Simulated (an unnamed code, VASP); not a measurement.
# MoS2 in two plane-wave programs, part 2 of 2

Wanted: the spread between two codes on one cell, functional and k mesh. The structure shown is the end of the unnamed-code relaxation below.

VASP 6.6.1 and the unnamed code.

So far. Step 3 (VASP: single point, PBE with D3(BJ), pair 1): The run ends at a pressure of 5.83 GPa, with forces up to 0.019 eV/Å.

### 6. VASP: single point, PBE with D3(BJ), pair 2

Level of this step: PBE with D3(BJ), no spin polarisation; plane waves and PAW (Mo_sv, S) (VASP).

The same cell, functional, mesh and smearing now go to VASP, with its own data sets.

Input file INCAR:

```
SYSTEM = MoS2
PREC = Accurate
ENCUT = 500
EDIFF = 1E-06
NELM = 120
ISMEAR = -1
SIGMA = 0.02
LREAL = .FALSE.
ALGO = Normal
GGA = PE
IVDW = 12
NBANDS = 32
LASPH = .TRUE.
LORBIT = 11
LWAVE = .FALSE.
LCHARG = .FALSE.
ISIF = 2
GGA_COMPAT = .FALSE.
EFERMI = MIDGAP
KPAR = 2
```

Input file POSCAR:

```
MoS2
1.0
    3.1589328690      0.0000000000      0.0000000000
   -1.5794664345      2.7357161134      0.0000000000
    0.0000000000      0.0000000000     12.3089592248
Mo S
2 4
Direct
    0.3333333334      0.6666666668      0.2500000000
    0.6666666668      0.3333333334      0.7500000000
    0.3333333334      0.6666666668      0.6228430532
    0.6666666668      0.3333333334      0.1228430532
    0.3333333334      0.6666666668      0.8771569468
    0.6666666668      0.3333333334      0.3771569468
```

Input file KPOINTS:

```
Automatic mesh
0
Gamma
10 10 3
0 0 0
```

The projector-augmented-wave data sets are Mo_sv and S (PBE family, release 64).

Run with:

```console
> mpirun -np 2 vasp_std
```

Numbers of over 12 decimals in the logs are rounded to 6 here.

Output:

```text
[... set-up lines as in an earlier step ...]
 entering main loop
       N       E                     dE             d eps       ncg     rms          rms(c)
DAV:   1     0.443108508823E+03    0.44311E+03   -0.29153E+04  1992   0.150E+03
DAV:   2    -0.240409055113E+02   -0.46715E+03   -0.45601E+03  2232   0.388E+02
DAV:   3    -0.460648361178E+02   -0.22024E+02   -0.21856E+02  2336   0.761E+01
DAV:   4    -0.465094074841E+02   -0.44457E+00   -0.44370E+00  2184   0.110E+01
[...]
DAV:  13    -0.436013863181E+02   -0.65475E-05   -0.15579E-04  2376   0.646E-02    0.988E-03
DAV:  14    -0.436013886960E+02   -0.23779E-05   -0.12482E-05  1904   0.202E-02    0.156E-02
DAV:  15    -0.436013894212E+02   -0.72515E-06   -0.24076E-06  1936   0.877E-03
   1 F= -.46161865E+02 E0= -.46161865E+02  d E =-.143458E-11
```

Parts of OUTCAR (step 6):

```text
 Edisp (eV)   -2.56048

  Total      -0.74771    -0.74771    -0.79631     0.00000    -0.00000     0.00000
  in kB     -11.26182   -11.26182   -11.99381     0.00000    -0.00000     0.00000
  external pressure =      -11.51 kB  Pullay stress =        0.00 kB

 POSITION                                       TOTAL-FORCE (eV/Angst)
 -----------------------------------------------------------------------------------
      0.00000      1.82381      3.07724         0.000000     -0.000000      0.000000
      1.57947      0.91191      9.23172        -0.000000      0.000000     -0.000000
      0.00000      1.82381      7.66655         0.000000      0.000000      0.015125
      1.57947      0.91191      1.51207        -0.000000      0.000000      0.015125
      0.00000      1.82381     10.79689         0.000000     -0.000000     -0.015125
      1.57947      0.91191      4.64241        -0.000000     -0.000000     -0.015125
 -----------------------------------------------------------------------------------
    total drift:                               -0.000000     -0.000001      0.000000

  FREE ENERGIE OF THE ION-ELECTRON SYSTEM (eV)
  ---------------------------------------------------
  free  energy   TOTEN  =       -46.1618649119 eV

  energy  without entropy=      -46.1618649119  energy(sigma->0) =      -46.16186491

[... 1 part as in an earlier step ...]

[... 2 further parts left out ...]
[key lines of the parts left out:]
E-fermi :   8.0426
```

The run ends at a pressure of -1.15 GPa, with forces up to 0.015 eV/Å.

### 7. Side by side

Compared:

```csv
quantity,unnamed code,VASP,difference
pressure (GPa),-1.01,-1.15,+0.14
gap on the k mesh (eV),0.926,0.942,-0.015
```

The largest component of a force difference here is 12 meV/Å. A gap on the mesh is an upper bound, since the band edges may lie between its points.

### 8. The unnamed code: relaxation, PBE with D3(BJ)

This run makes the geometry at which the two programs are then compared. The cell compared in this pair holds 97.71 Å³, against 106.37 Å³ for the pair before.

The structure compared here is the end of the unnamed-code relaxation.

Input file input.yaml:

```yaml
crystal:
  lattice:
    - [3.1491562733, 0.0, 0.0]
    - [-1.5745781366, 2.7272493331, 0.0]
    - [0.0, 0.0, 12.0895638731]
  atoms:
    - { symbol: Mo, position: [0.3333333333, 0.6666666667, 0.25] }
    - { symbol: Mo, position: [0.6666666667, 0.3333333333, 0.75] }
    - { symbol: S, position: [0.3333333333, 0.6666666667, 0.6204900597] }
    - { symbol: S, position: [0.6666666667, 0.3333333333, 0.1204900597] }
    - { symbol: S, position: [0.3333333333, 0.6666666667, 0.8795099403] }
    - { symbol: S, position: [0.6666666667, 0.3333333333, 0.3795099403] }
kpoints:
  mp_grid: { grid: [10, 10, 3] }
scf:
  occupations: { method: fermi_dirac, width: 0.02 }
hamiltonian:
  xc: pbe
  pseudopotentials: { kind: paw, paw: { folder: soft_1 } }
  dispersion: d3bj
basis:
  ecutwfc: 600
output:
  forces: true
  stress: true
relax:
  f_tol: 0.005
  max_steps: 70
  cell: { stress_tol: 0.02, p_target: 4 }
```

Run with:

```console
> dft run input.yaml --threads 4 --pin off --max-ram 10240MiB --backend cpu --events-out ev --progress --plain --runs-dir out
```

Output:

```text
[...]
Crystal: 6 atoms, lattice volume = 103.832 Å³
Basis set: ecut = 600 eV, 3505 PW (Γ), exchange–correlation on 54×54×200 points (8 copies of the dense FFT grid, shifted against one another)
Bands: 32, of which v1, the nominal top of the filled ones, is band 26 counted from 1 (25 counted from 0)
Symmetry: 24 space group operations
[...]
k-points: 28 of 300
[...]
- [-1.557780, 2.698155, -2.4860199345043865e-18]
    - [0.0, -1.1020223352043548e-17, 11.622969]
  atoms:
    - { symbol: Mo, position: [0.333333, 0.666667, 0.25] }
    - { symbol: Mo, position: [0.666667, 0.333333, 0.750000] }
    - { symbol: S, position: [0.333333, 0.666667, 0.615058] }
    - { symbol: S, position: [0.666667, 0.333333, 0.115058] }
    - { symbol: S, position: [0.333333, 0.666667, 0.884942] }
    - { symbol: S, position: [0.666667, 0.333333, 0.384942] }
[key lines of the parts left out:]
SCF converged after 9 iterations
Free energy (F): -13528.103117 eV
Fermi energy:    12.931960 eV
P = ⅓ Tr σ = 4.0002 GPa (40.002 kbar)
```

Together with a second run for the bands (not shown), it took 17 s on 4 threads of Arm Neoverse V2, shared host.

### 9. VASP: single point, PBE with D3(BJ), pair 3

The same cell, functional, mesh and smearing now go to VASP, with its own data sets.

INCAR is that of step 6.

Input file POSCAR:

```
MoS2
1.0
    3.1155606189      0.0000000000      0.0000000000
   -1.5577803094      2.6981546430      0.0000000000
    0.0000000000      0.0000000000     11.6229690027
Mo S
2 4
Direct
    0.3333333334      0.6666666668      0.2500000000
    0.6666666668      0.3333333334      0.7500000000
    0.3333333334      0.6666666668      0.6150583089
    0.6666666668      0.3333333334      0.1150583089
    0.3333333334      0.6666666668      0.8849416911
    0.6666666668      0.3333333334      0.3849416911
```

KPOINTS is that of step 6.

Run with:

```console
> mpirun -np 2 vasp_std
```

Output:

```text
[... set-up lines as in an earlier step ...]
 entering main loop
       N       E                     dE             d eps       ncg     rms          rms(c)
DAV:   1     0.444852663300E+03    0.44485E+03   -0.29197E+04  1960   0.151E+03
DAV:   2    -0.222417927090E+02   -0.46709E+03   -0.45492E+03  2208   0.393E+02
DAV:   3    -0.455816723530E+02   -0.23340E+02   -0.23149E+02  2280   0.784E+01
DAV:   4    -0.460397271910E+02   -0.45805E+00   -0.45675E+00  2184   0.111E+01
[...]
DAV:  13    -0.433023708378E+02    0.79889E-06   -0.17926E-04  2344   0.698E-02    0.176E-02
DAV:  14    -0.433023716842E+02   -0.84641E-06   -0.14506E-05  2152   0.223E-02    0.208E-02
DAV:  15    -0.433023719018E+02   -0.21759E-06   -0.12470E-06  1616   0.659E-03
   1 F= -.46100590E+02 E0= -.46100590E+02  d E =-.436188E-08
```

From OUTCAR (step 9):

```text
 Edisp (eV)   -2.79822

  Total       2.35662     2.35662     2.31671     0.00000     0.00000     0.00000
  in kB      38.64384    38.64384    37.98930     0.00000     0.00000     0.00000
  external pressure =       38.43 kB  Pullay stress =        0.00 kB

 POSITION                                       TOTAL-FORCE (eV/Angst)
 -----------------------------------------------------------------------------------
      0.00000      1.79877      2.90574        -0.000000      0.000000      0.000000
      1.55778      0.89938      8.71723         0.000000     -0.000000     -0.000000
      0.00000      1.79877      7.14880        -0.000000      0.000000      0.016845
      1.55778      0.89938      1.33732        -0.000000     -0.000000      0.016845
      0.00000      1.79877     10.28565        -0.000000      0.000000     -0.016845
      1.55778      0.89938      4.47417         0.000000     -0.000000     -0.016845
 -----------------------------------------------------------------------------------
    total drift:                               -0.000000     -0.000001      0.000000

  FREE ENERGIE OF THE ION-ELECTRON SYSTEM (eV)
  ---------------------------------------------------
  free  energy   TOTEN  =       -46.1005897251 eV

  energy  without entropy=      -46.1005897208  energy(sigma->0) =      -46.10058972

[... 1 part as in an earlier step ...]

[... 2 further parts left out ...]
[key lines of the parts left out:]
E-fermi :   9.2001
```

The run ends at a pressure of 3.84 GPa, with forces up to 0.017 eV/Å.

### 10. Comparison

Compared:

```csv
quantity,unnamed code,VASP,difference
pressure (GPa),4.00,3.84,+0.16
gap on the k mesh (eV),0.567,0.587,-0.021
```

The largest component of a force difference here is 16 meV/Å. A gap on the mesh is an upper bound, since the band edges may lie between its points.

### 11. Results

```json
{"difference in gap on the k mesh (single point, PBE with D3(BJ), pair 1)": "-0.022 eV", "r.m.s. force difference (single point, PBE with D3(BJ), pair 1)": "8.4 meV/Å", "difference in gap on the k mesh (single point, PBE with D3(BJ), pair 2)": "-0.015 eV", "difference in gap on the k mesh (single point, PBE with D3(BJ), pair 3)": "-0.021 eV", "r.m.s. force difference (single point, PBE with D3(BJ), pair 3)": "7.7 meV/Å"}
```

**Reading.** The r.m.s. force difference is 8.4 meV/Å (single point, PBE with D3(BJ), pair 1), within the 12 meV/Å picked in this series as the mark of a large difference. 3 further pairs of this series are not shown here. How closely two codes agree says nothing of how well the functional describes the real material.

[Lines on the potential files, build, host, timing and source positions are cut from VASP's logs without a mark.]

[Logs are printed without paths, hosts, clocks, repeated set-up lines and the standing remarks that a program may print on its own settings, such as how far it seeks lower states.]

[Hosts, paths, dates, database ids (printed as entryN), source tags and the programs' standing remarks are cut or masked in the printed files.]

[VASP runs that did not converge can be left out without a line of their own.]
